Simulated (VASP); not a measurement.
# MnAu (Pm-3m) in VASP: further runs, part 2 of 2

VASP 6.6.1. The steps go on from the part before.

### Step 5. Relaxation of cell and atoms, PBEsol, collinear spin, ferromagnetic start

This run uses another cell than the first one, of 16.50 Å³/atom.

Input file INCAR:

```
PREC = Accurate ; ENCUT = 600
EDIFF = 1E-6 ; ISMEAR = -1
SIGMA = 0.1 ; LREAL = F
LASPH = T ; NELM = 150
ALGO = Normal ; ISIF = 3
LWAVE = F ; LCHARG = F
ISPIN = 2 ; MAGMOM = 4 0
LORBIT = 11 ; LMAXMIX = 4
GGA = PS ; IBRION = 2
NSW = 100 ; EDIFFG = -0.002
```

Input file KPOINTS:

```
regular mesh
0
Gamma
  12 12 12
```

Input file POSCAR:

```
MnAu
1.0
    3.2077580700      0.0000000000      0.0000000000
    0.0000000000      3.2077580700      0.0000000000
    0.0000000000      0.0000000000      3.2077580700
Mn Au
1 1
Direct
    0.5000000000      0.5000000000      0.5000000000
    0.0000000000      0.0000000000      0.0000000000
```

Potentials or basis: VASP PAW PBE potentials, release 64 (Mn_pv, Au).

The run is started by

```bash
$ cat potpaw_PBE.64/Mn_pv/POTCAR potpaw_PBE.64/Au/POTCAR > POTCAR
$ mpirun -np 1 vasp_std > vasp.out
```

OUTCAR:

```text
PREC = Accurate
   ENCUT = 600
   EDIFF = 1E-6
   ISMEAR = -1
   LREAL = F
   LASPH = T
   NELM = 150
   ISIF = 3
   ISPIN = 2
   LORBIT = 11
   GGA = PS
   IBRION = 2
   NSW = 100
   EDIFFG = -0.002

 ion  position               nearest neighbor table
   1  0.500  0.500  0.500-   2 2.78   2 2.78   2 2.78   2 2.78   2 2.78   2 2.78   2 2.78   2 2.78

   2  0.000  0.000  0.000-   1 2.78   1 2.78   1 2.78   1 2.78   1 2.78   1 2.78   1 2.78   1 2.78

  LATTYP: Found a simple cubic cell.
 ALAT       =     3.2077580700

  Lattice vectors:

 A1 = (   3.2077580700,   0.0000000000,   0.0000000000)
 A2 = (   0.0000000000,   3.2077580700,   0.0000000000)
 A3 = (   0.0000000000,   0.0000000000,   3.2077580700)

Analysis of symmetry for initial positions (statically):
=====================================================================
 Subroutine PRICEL returns:
 Original cell was already a primitive cell.

 Routine SETGRP: Setting up the symmetry group for a
 simple cubic supercell.

 Subroutine GETGRP returns: Found 48 space group operations
 (whereof 48 operations were pure point group operations)
 out of a pool of 48 trial point group operations.

The static configuration has the point symmetry O_h .

[... 283 lines left out ...]
--------------------------------------- Ionic step        8  -------------------------------------------

 number of electron      24.0000003 magnetization       4.0235237

------------------------ aborting loop because EDIFF is reached ----------------------------------------
[... 67 lines left out ...]
--------------------------------------- Ionic step       10  -------------------------------------------

 number of electron      24.0000003 magnetization       4.0235424

 Free energy of the ion-electron system (eV)
  ---------------------------------------------------
  ext. energy  EPLUGINS =         0.00000000
  ---------------------------------------------------
  free energy    TOTEN  =       -13.47516114 eV

  energy without entropy =      -13.43189714  energy(sigma->0) =      -13.45352914

 E-fermi :   8.9662     XC(G=0): -12.6429

 val. band max:        8.9487801412   @ k =   0.4167   0.3333   0.2500
 cond. band min:       8.9740516414   @ k =   0.4167   0.0833   0.0000
 fundamental gap:      0.0252715001
 Fermi energy:         8.9661745132

 spin component 1

 k-point     1 :       0.0000    0.0000    0.0000
  band No.  band energies     occupation
      1     -40.9698      1.00000
      2     -40.9698      1.00000
      3     -40.9698      1.00000
      4      -0.6951      1.00000
      5       2.3689      1.00000
      6       2.3689      1.00000
[... 493 lines left out ...]
     17      16.3750      0.00000
     18      21.8465      0.00000

 [... further k-points ...]

 spin component 2

 k-point     1 :       0.0000    0.0000    0.0000
  band No.  band energies     occupation
      1     -36.9643      1.00000
      2     -36.9643      1.00000
      3     -36.9643      1.00000
      4      -0.3167      1.00000
      5       2.7163      1.00000
      6       2.7163      1.00000
[... 524 lines left out ...]
  FREE ENERGIE OF THE ION-ELECTRON SYSTEM (eV)
  ---------------------------------------------------
  free  energy   TOTEN  =       -13.4751611410 eV

  energy  without entropy=      -13.4318971401  energy(sigma->0) =      -13.45352914

 reached required accuracy - stopping structural energy minimisation

 total charge

# of ion       s       p       d       tot
------------------------------------------
    1        0.285   6.229   4.954  11.468
    2        0.674   0.447   8.649   9.770
--------------------------------------------------
tot          0.958   6.676  13.603  21.237

 magnetization (x)

# of ion       s       p       d       tot
------------------------------------------
    1        0.020   0.019   3.757   3.796
    2       -0.052  -0.027   0.151   0.073
--------------------------------------------------
tot         -0.032  -0.008   3.908   3.869
```

OSZICAR:

```text
N       E                     dE             d eps       ncg     rms          rms(c)
DAV:   1     0.204900486351E+03    0.20490E+03   -0.15018E+04  6064   0.167E+03
[... 72 lines left out ...]
       N       E                     dE             d eps       ncg     rms          rms(c)
DAV:   1    -0.134751612653E+02    0.43074E-06   -0.27425E-06  4852   0.188E-02    0.297E-03
DAV:   2    -0.134751611355E+02    0.12980E-06   -0.80791E-07  3126   0.895E-03
   9 F= -.13475161E+02 E0= -.13453526E+02  d E =-.123956E-05  mag=     4.0235
       N       E                     dE             d eps       ncg     rms          rms(c)
DAV:   1    -0.134751611643E+02    0.10106E-06   -0.64222E-07  3042   0.922E-03    0.139E-03
DAV:   2    -0.134751611410E+02    0.23312E-07   -0.16147E-07  3048   0.385E-03
  10 F= -.13475161E+02 E0= -.13453529E+02  d E =-.124499E-05  mag=     4.0236
```

CONTCAR:

```text
MnAu
   1.00000000000000
     3.1551834325686272   -0.0000000000000000   -0.0000000000000000
    -0.0000000000000000    3.1551834325686272    0.0000000000000000
    -0.0000000000000000   -0.0000000000000000    3.1551834325686272
  Mn              Au
     1     1
Direct
     0.5000000000000000    0.5000000000000000    0.5000000000000000
     0.0000000000000000    0.0000000000000000    0.0000000000000000

  0.00000000E+00  0.00000000E+00  0.00000000E+00
  0.00000000E+00  0.00000000E+00  0.00000000E+00
```

Wall time 14 min (1 thread of Intel Xeon 8259CL, shared host); peak memory 0.26 GiB.

Results:

```
Free energy                                           : -13.4752 eV
Relaxed volume                                        : 15.71 Å³/atom
Relaxed cell                                          : a = 3.155 Å, b = 3.155 Å, c = 3.155 Å, α = 90.00°, β = 90.00°, γ = 90.00°
Space group after relaxing (to 0.1 Å)                 : Pm-3m (No. 221)
Energy gained by relaxing                             : 15.3 meV/atom
Ionic steps                                           : 10
Pressure after relaxing                               : 0.0 GPa
Band gap on the k mesh                                : zero (filled and empty bands overlap)
Net moment                                            : 4.02 μB per cell
Site moments                                          : Mn +3.80; Au +0.07 μB
Valence electrons inside the program's atomic spheres : Mn 11.47; Au 9.77
```

Step by step:
```tsv
step	energy change (eV)	largest force (eV/Å)	pressure (GPa)	volume (Å³)
1	0.0000	0.0000	-5.98	33.01
2	-0.0074	0.0000	6.14	30.15
3	-0.0305	0.0000	-0.07	31.43
4	-0.0305	0.0000	0.12	31.40
5	-0.0305	0.0000	-0.15	31.45
6	-0.0305	0.0000	-0.07	31.41
7	-0.0305	0.0000	0.02	31.41
8	-0.0305	0.0000	-0.03	31.41
9	-0.0305	0.0000	0.03	31.41
10	-0.0305	0.0000	0.01	31.41
```

Final structure:
```
CELL_PARAMETERS angstrom
3.15518 0.00000 0.00000
0.00000 3.15518 0.00000
0.00000 0.00000 3.15518
ATOMIC_POSITIONS crystal
Mn 0.50000 0.50000 0.50000
Au 0.00000 0.00000 0.00000
```

Caveat: the PAW data sets were made with another functional, which shifts forces and pressure a little; spin-orbit coupling is left out, which moves the levels of the heavy elements.

The gap in the log of VASP goes by the Fermi energy; the results here count the filled bands.